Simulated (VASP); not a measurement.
# Rb2PdC2 (P-3m1) in VASP: notebook, part 2 of 2

VASP 6.6.1. The steps go on from the part before.

## Step 4: Single point, r2SCAN (29.11 Å³/atom)

This run uses another cell than the first one, of 29.11 Å³/atom.

Contents of POSCAR:

```
Rb2PdC2
1.0
    5.6297729048      0.0000000000      0.0000000000
   -2.8148864524      4.8755263531      0.0000000000
    0.0000000000      0.0000000000      5.3024974866
Rb Pd C
2 1 2
Direct
    0.3333333333      0.6666666667      0.2809462719
    0.6666666667      0.3333333333      0.7190537281
    0.0000000000      0.0000000000      0.0000000000
    0.0000000000      0.0000000000      0.3804765223
    0.0000000000      0.0000000000      0.6195234777
```

Contents of INCAR.step1:

```
ALGO     = Normal         # electronic algorithm
EDIFF    = 1E-5           # SCF threshold, eV
ENCUT    = 770            # plane-wave cutoff, eV
GGA      = PE             # functional
GGA_COMPAT= F            
ISMEAR   = 0              # smearing method
LASPH    = T              # aspherical terms in the spheres
LCHARG   = F              # write CHGCAR
LREAL    = F              # projectors in reciprocal space
LWAVE    = T              # write WAVECAR
NBANDS   = 30             # bands
NELM     = 120            # most SCF steps
PREC     = Accurate       # precision mode
SIGMA    = 0.02           # smearing width, eV
```

Contents of INCAR.step2:

```
ALGO     = Normal         # electronic algorithm
EDIFF    = 1E-6           # SCF threshold, eV
ENCUT    = 770            # plane-wave cutoff, eV
GGA_COMPAT= F            
ISIF     = 2              # what is computed and relaxed
ISMEAR   = 0              # smearing method
ISTART   = 1            
LASPH    = T              # aspherical terms in the spheres
LCHARG   = F              # write CHGCAR
LMIXTAU  = T            
LREAL    = F              # projectors in reciprocal space
LWAVE    = F              # write WAVECAR
METAGGA  = R2SCAN         # meta-GGA
NBANDS   = 30             # bands
NELM     = 120            # most SCF steps
PREC     = Accurate       # precision mode
SIGMA    = 0.02           # smearing width, eV
```

Contents of KPOINTS:

```
k-points
0
Gamma
  6 6 6
```

On the command line:

```sh
$ cat potpaw_PBE.64/Rb_sv/POTCAR potpaw_PBE.64/Pd_sv_GW/POTCAR potpaw_PBE.64/C/POTCAR > POTCAR
$ cp INCAR.step1 INCAR
$ mpirun -np 1 vasp_std > vasp.out
$ cp INCAR.step2 INCAR
$ mpirun -np 1 vasp_std > vasp.out
```

Run time: 18 min. Hardware: 1 thread of Intel Xeon Platinum 8559C (Emerald Rapids), shared host; peak memory 0.6 GiB.

The run converged. Its results:

```yaml
Free_energy: -69.3538 eV
Pressure: -2.0 GPa
Largest_force: 0.158 eV/Å
Band_gap_on_the_k_mesh: 1.61 eV
```

Forces on the atoms (eV/Å):
```
Rb   0.000  0.000  0.002
Rb   0.000  0.000 -0.002
Pd   0.000  0.000  0.000
C    0.000  0.000 -0.158
C    0.000  0.000  0.158
```

Stress tensor (GPa, compression positive):
```
-2.02  0.00  0.00
 0.00 -2.02  0.00
 0.00  0.00 -1.91
```

Levels at points of the mesh, in eV from the valence-band top:
```csv
k point,band 18,band 19,band 20,band 21,band 22,band 23,band 24,band 25,band 26,band 27
"(0.00, 0.00, 0.00)",-1.87,-1.87,-1.38,-1.17,-1.17,3.46,3.67,5.18,5.18,5.19
"(0.50, 0.00, 0.00)",-1.90,-1.84,-1.24,-1.14,-0.61,2.27,3.16,4.39,5.27,5.75
"(0.00, 0.00, 0.50)",-1.21,-1.18,-1.18,0.00,0.00,2.49,2.49,3.55,4.28,5.58
"(0.50, 0.00, 0.50)",-1.20,-1.14,-0.87,-0.01,0.00,1.61,2.77,4.49,4.61,4.97
```

Caveat: the PAW data sets were made with another functional, which shifts forces and pressure a little. A k mesh can miss the band edges.

## Step 5: Single point, r2SCAN (24.87 Å³/atom)

This run uses another cell than the first one, of 24.87 Å³/atom.

Contents of POSCAR:

```
Rb2PdC2
1.0
    5.2330473540      0.0000000000      0.0000000000
   -2.6165236770      4.5319519478      0.0000000000
    0.0000000000      0.0000000000      5.2443055441
Rb Pd C
2 1 2
Direct
    0.3333333333      0.6666666667      0.2843074708
    0.6666666667      0.3333333333      0.7156925292
    0.0000000000      0.0000000000      0.0000000000
    0.0000000000      0.0000000000      0.3800325287
    0.0000000000      0.0000000000      0.6199674713
```

Contents of INCAR.step1:

```
SYSTEM = Rb2PdC2
  PREC = Accurate
  ENCUT = 770
  ISMEAR = 0
  SIGMA = 0.02
  LREAL = .False.
  LASPH = .True.
  NELM = 120
  NBANDS = 30
  GGA = PE
  ALGO = Normal
  EDIFF = 1E-5
  LWAVE = .True.
  LCHARG = .False.
  GGA_COMPAT = .False.
```

Contents of INCAR.step2:

```
SYSTEM = Rb2PdC2
  PREC = Accurate
  ENCUT = 770
  EDIFF = 1E-6
  ISMEAR = 0
  SIGMA = 0.02
  LREAL = .False.
  LASPH = .True.
  NELM = 120
  ALGO = Normal
  ISIF = 2
  LWAVE = .False.
  LCHARG = .True.
  METAGGA = R2SCAN
  LMIXTAU = .True.
  LELF = .True.
  LVHAR = .True.
  NBANDS = 30
  ISTART = 1
  GGA_COMPAT = .False.
```

Contents of KPOINTS:

```
Automatic mesh
0
Gamma
  6 6 6
  0 0 0
```

On the command line:

```sh
$ cat potpaw_PBE.64/Rb_sv/POTCAR potpaw_PBE.64/Pd_sv_GW/POTCAR potpaw_PBE.64/C/POTCAR > POTCAR
$ cp INCAR.step1 INCAR
$ mpirun -np 1 vasp_std > vasp.out
$ cp INCAR.step2 INCAR
$ mpirun -np 1 vasp_std > vasp.out
```

Wall time 6.4 min (1 thread of Intel Xeon 6975P-C (Granite Rapids), shared host); peak memory 0.55 GiB.

The run converged. Its results:

* Free energy: -69.3937 eV
* Pressure: 1.9 GPa
* Largest force: 0.161 eV/Å
* Band gap on the k mesh: 1.80 eV

Forces in eV/Å, atoms in the order of the input:
```
Rb   0.000  0.000  0.001
Rb   0.000  0.000 -0.001
Pd   0.000  0.000  0.000
C    0.000  0.000 -0.161
C    0.000  0.000  0.161
```

Stress tensor (GPa, compression positive):
```
1.87 0.00 0.00
0.00 1.87 0.00
0.00 0.00 1.98
```

Levels at points of the mesh, in eV from the valence-band top:
```csv
k point,band 18,band 19,band 20,band 21,band 22,band 23,band 24,band 25,band 26,band 27
"(0.00, 0.00, 0.00)",-2.01,-2.01,-1.36,-1.25,-1.25,4.03,4.29,5.40,5.40,5.76
"(0.50, 0.00, 0.00)",-2.04,-1.94,-1.33,-1.21,-0.49,2.65,3.52,4.66,5.83,6.16
"(0.00, 0.00, 0.50)",-1.26,-1.26,-1.19,-0.03,-0.03,2.57,2.57,4.33,4.96,6.47
"(0.50, 0.00, 0.50)",-1.28,-1.22,-0.82,-0.03,0.00,1.80,3.10,5.09,5.23,5.68
```

Caveat: the PAW data sets were made with another functional, which shifts forces and pressure a little. A k mesh can miss the band edges.

## Step 6: Single point, r2SCAN (27.26 Å³/atom)

This run uses another cell than the first one, of 27.26 Å³/atom.

Contents of POSCAR:

```
Rb2PdC2
1.0
    5.4591220276      0.0000000000      0.0000000000
   -2.7295610138      4.7277383582      0.0000000000
    0.0000000000      0.0000000000      5.2803302151
Rb Pd C
2 1 2
Direct
    0.3333333333      0.6666666667      0.2826098822
    0.6666666667      0.3333333333      0.7173901178
    0.0000000000      0.0000000000      0.0000000000
    0.0000000000      0.0000000000      0.3803092546
    0.0000000000      0.0000000000      0.6196907454
```

Contents of INCAR.step1:

```
PREC = Accurate
ENCUT = 770
ISMEAR = 0
SIGMA = 0.02
LREAL = False
LASPH = True
NELM = 120
NBANDS = 30
GGA = PE
ALGO = Normal
EDIFF = 1E-5
LWAVE = True
LCHARG = False
GGA_COMPAT = False
```

Contents of INCAR.step2:

```
PREC = Accurate
ENCUT = 770
EDIFF = 1E-6
ISMEAR = 0
SIGMA = 0.02
LREAL = False
LASPH = True
NELM = 120
ALGO = Normal
ISIF = 2
LWAVE = False
LCHARG = False
METAGGA = R2SCAN
LMIXTAU = True
NBANDS = 30
ISTART = 1
GGA_COMPAT = False
```

Contents of KPOINTS:

```
Automatic mesh
0
Gamma
  6 6 6
```

Potentials or basis: VASP PAW PBE potentials, release 64 (Rb_sv, Pd_sv_GW, C).

On the command line:

```sh
$ cat potpaw_PBE.64/Rb_sv/POTCAR potpaw_PBE.64/Pd_sv_GW/POTCAR potpaw_PBE.64/C/POTCAR > POTCAR
$ cp INCAR.step1 INCAR
$ mpirun -np 1 vasp_std > vasp.out
$ cp INCAR.step2 INCAR
$ mpirun -np 1 vasp_std > vasp.out
```

OUTCAR:

```text
PREC = Accurate
   ENCUT = 770
   EDIFF = 1E-6
   ISMEAR = 0
   LREAL = False
   LASPH = True
   NELM = 120
   ISIF = 2
   METAGGA = R2SCAN
   ISTART = 1

 ion  position               nearest neighbor table
   1  0.333  0.667  0.283-   4 3.19   4 3.19   4 3.19   3 3.49   3 3.49   3 3.49   5 3.62   5 3.62
                             5 3.62   2 3.90   2 3.90   2 3.90   2 4.34   2 4.34   2 4.34
   2  0.667  0.333  0.717-   5 3.19   5 3.19   5 3.19   3 3.49   3 3.49   3 3.49   4 3.62   4 3.62
                             4 3.62   1 3.90   1 3.90   1 3.90   1 4.34   1 4.34   1 4.34
   3  0.000  0.000  0.000-   4 2.01   5 2.01   1 3.49   2 3.49   1 3.49   2 3.49   2 3.49   1 3.49

   4  0.000  0.000  0.380-   5 1.26   3 2.01   1 3.19   1 3.19   1 3.19   2 3.62   2 3.62   2 3.62

   5  0.000  0.000  0.620-   4 1.26   3 2.01   2 3.19   2 3.19   2 3.19   1 3.62   1 3.62   1 3.62

  LATTYP: Found a hexagonal cell.
 ALAT       =     5.4591220276
 C/A-ratio  =     0.9672489804

  Lattice vectors:

 A1 = (   5.4591220276,   0.0000000000,   0.0000000000)
 A2 = (  -2.7295610138,   4.7277383582,   0.0000000000)
 A3 = (   0.0000000000,   0.0000000000,   5.2803302151)

Analysis of symmetry for initial positions (statically):
[... 184 lines left out ...]
 fundamental gap:      1.6943115277
 Fermi energy:         1.2032636119

 k-point     1 :       0.0000    0.0000    0.0000
  band No.  band energies     occupation
      1     -84.4334      2.00000
      2     -49.6184      2.00000
      3     -49.2085      2.00000
      4     -49.2085      2.00000
      5     -27.0608      2.00000
      6     -26.9899      2.00000
[... 781 lines left out ...]
     29       7.1487      0.00000
     30       7.5378      0.00000

 [... further k-points ...]

------------------------ aborting loop because EDIFF is reached ----------------------------------------

  FORCE on cell =-STRESS in cart. coord.  units (eV):
  Direction    XX          YY          ZZ          XY          YZ          ZX
  --------------------------------------------------------------------------------------
  -------------------------------------------------------------------------------------
  Total       -0.6426095     -0.6426095     -0.5434462     -0.0000000      0.0000000      0.0000000
  in kB       -7.5547559     -7.5547559     -6.3889543     -0.0000000      0.0000000      0.0000000
  external PRESSURE =      -7.1661553 kB  Pullay stress =       0.0000000 kB

 VOLUME and BASIS-vectors are now :
 -----------------------------------------------------------------------------
  energy-cutoff  :      770.00
  volume of cell :      136.28
      direct lattice vectors                 reciprocal lattice vectors
     5.459122028  0.000000000  0.000000000     0.183179639  0.105758814  0.000000000
    -2.729561014  4.727738358  0.000000000     0.000000000  0.211517627  0.000000000
     0.000000000  0.000000000  5.280330215     0.000000000  0.000000000  0.189382095

 POSITION                                       TOTAL-FORCE (eV/Angst)
 -----------------------------------------------------------------------------------
     -0.00000      3.15183      1.49227        -0.000000      0.000000      0.001717
      2.72956      1.57591      3.78806         0.000000      0.000000     -0.001717
      0.00000      0.00000      0.00000         0.000000      0.000000      0.000000
      0.00000      0.00000      2.00816         0.000000      0.000000     -0.162117
      0.00000      0.00000      3.27217         0.000000      0.000000      0.162117
 -----------------------------------------------------------------------------------
    total drift:                               -0.000000     -0.000000     -0.000000

  FREE ENERGIE OF THE ION-ELECTRON SYSTEM (eV)
  ---------------------------------------------------
  free  energy   TOTEN  =       -69.4323775064 eV

  energy  without entropy=      -69.4323775064  energy(sigma->0) =      -69.43237751
```

OUTCAR.step1:

```text
PREC = Accurate
   ENCUT = 770
   ISMEAR = 0
   LREAL = False
   LASPH = True
[... 1029 lines left out ...]
      2.72956      1.57591      3.78806         0.000000     -0.000000      0.022156
      0.00000      0.00000      0.00000        -0.000000      0.000000      0.000000
      0.00000      0.00000      2.00816        -0.000000     -0.000000     -0.583614
      0.00000      0.00000      3.27217        -0.000000     -0.000000      0.583614
 -----------------------------------------------------------------------------------
    total drift:                               -0.000000     -0.000000     -0.000000

  FREE ENERGIE OF THE ION-ELECTRON SYSTEM (eV)
  ---------------------------------------------------
  free  energy   TOTEN  =       -23.9627894599 eV

  energy  without entropy=      -23.9627894599  energy(sigma->0) =      -23.96278946
```

OSZICAR.step1:

```text
N       E                     dE             d eps       ncg     rms          rms(c)
DAV:   1     0.528376240300E+03    0.52838E+03   -0.25724E+04  2064   0.188E+03
DAV:   2     0.379538179655E+02   -0.49042E+03   -0.46495E+03  2740   0.595E+02
DAV:   3    -0.251591394818E+02   -0.63113E+02   -0.61826E+02  3128   0.171E+02
DAV:   4    -0.308671301410E+02   -0.57080E+01   -0.56790E+01  3186   0.522E+01
DAV:   5    -0.311031872461E+02   -0.23606E+00   -0.23522E+00  3358   0.957E+00    0.311E+01
DAV:   6    -0.277624874775E+02    0.33407E+01   -0.11651E+02  3456   0.786E+01    0.264E+01
DAV:   7    -0.241574796750E+02    0.36050E+01   -0.13343E+01  3304   0.487E+01    0.210E+01
DAV:   8    -0.242305432822E+02   -0.73064E-01   -0.53635E+00  3704   0.223E+01    0.426E+00
DAV:   9    -0.239752281137E+02    0.25532E+00   -0.25295E+00  3352   0.167E+01    0.159E+00
DAV:  10    -0.239576827477E+02    0.17545E-01   -0.16074E-01  3258   0.423E+00    0.748E-01
DAV:  11    -0.239615514538E+02   -0.38687E-02   -0.16707E-02  2434   0.691E-01    0.537E-01
DAV:  12    -0.239626922432E+02   -0.11408E-02   -0.25170E-03  3066   0.320E-01    0.119E-01
DAV:  13    -0.239627459023E+02   -0.53659E-04   -0.11341E-03  3200   0.337E-01    0.213E-02
DAV:  14    -0.239627879070E+02   -0.42005E-04   -0.12652E-04  2476   0.631E-02    0.429E-02
DAV:  15    -0.239627894599E+02   -0.15530E-05   -0.18033E-05  2160   0.520E-02
   1 F= -.23962789E+02 E0= -.23962789E+02  d E =-.608363E-13
```

Wall time 14 min (1 thread of Intel Xeon Platinum 8259CL at 2.50GHz (Skylake/Cascade Lake), shared host); peak memory 0.58 GiB.

Results:

```
Free energy            : -69.4324 eV
Pressure               : -0.7 GPa
Largest force          : 0.162 eV/Å
Band gap on the k mesh : 1.69 eV
```

Forces on the atoms (eV/Å):
```
Rb   0.000  0.000  0.002
Rb   0.000  0.000 -0.002
Pd   0.000  0.000  0.000
C    0.000  0.000 -0.162
C    0.000  0.000  0.162
```

Levels at points of the mesh, in eV from the valence-band top:
```csv
k point,band 18,band 19,band 20,band 21,band 22,band 23,band 24,band 25,band 26,band 27
"(0.00, 0.00, 0.00)",-1.91,-1.91,-1.37,-1.19,-1.19,3.81,3.83,5.29,5.29,5.44
"(0.50, 0.00, 0.00)",-1.95,-1.87,-1.26,-1.15,-0.56,2.44,3.33,4.51,5.50,5.93
"(0.00, 0.00, 0.50)",-1.20,-1.20,-1.19,0.00,0.00,2.54,2.54,3.87,4.58,5.95
"(0.50, 0.00, 0.50)",-1.22,-1.16,-0.84,-0.01,0.00,1.69,2.91,4.76,4.89,5.28
```

Caveat: the PAW data sets were made with another functional, which shifts forces and pressure a little. A k mesh can miss the band edges.

## Step 7: Overview

```tsv
cell	gap on the mesh (eV)	pressure (GPa)	largest force (eV/Å)
a = 5.078, b = 5.078, c = 5.215 Å, angles 90.0, 90.0, 120.0°, 5 atoms, atomic positions A	1.87	4.6	0.17
a = 5.533, b = 5.533, c = 5.290 Å, angles 90.0, 90.0, 120.0°, 5 atoms, atomic positions B	1.66	-1.3	0.16
a = 5.630, b = 5.630, c = 5.302 Å, angles 90.0, 90.0, 120.0°, 5 atoms, atomic positions C	1.61	-2.0	0.16
a = 5.233, b = 5.233, c = 5.244 Å, angles 90.0, 90.0, 120.0°, 5 atoms, atomic positions D	1.80	1.9	0.16
a = 5.459, b = 5.459, c = 5.280 Å, angles 90.0, 90.0, 120.0°, 5 atoms, atomic positions E	1.69	-0.7	0.16
```

Alike in all rows: task single point; level r2SCAN; potentials or basis VASP PAW PBE potentials, release 64 (Rb_sv, Pd_sv_GW, C); no spin polarisation; k mesh 6 × 6 × 6; cutoff (eV) 770; smearing gaussian 0.02 eV.

Caveats: the PAW data sets were made with another functional, which shifts forces and pressure a little; the cell stands under pressure (at least some runs).

Absolute energies hang on the potentials; compare differences alone.
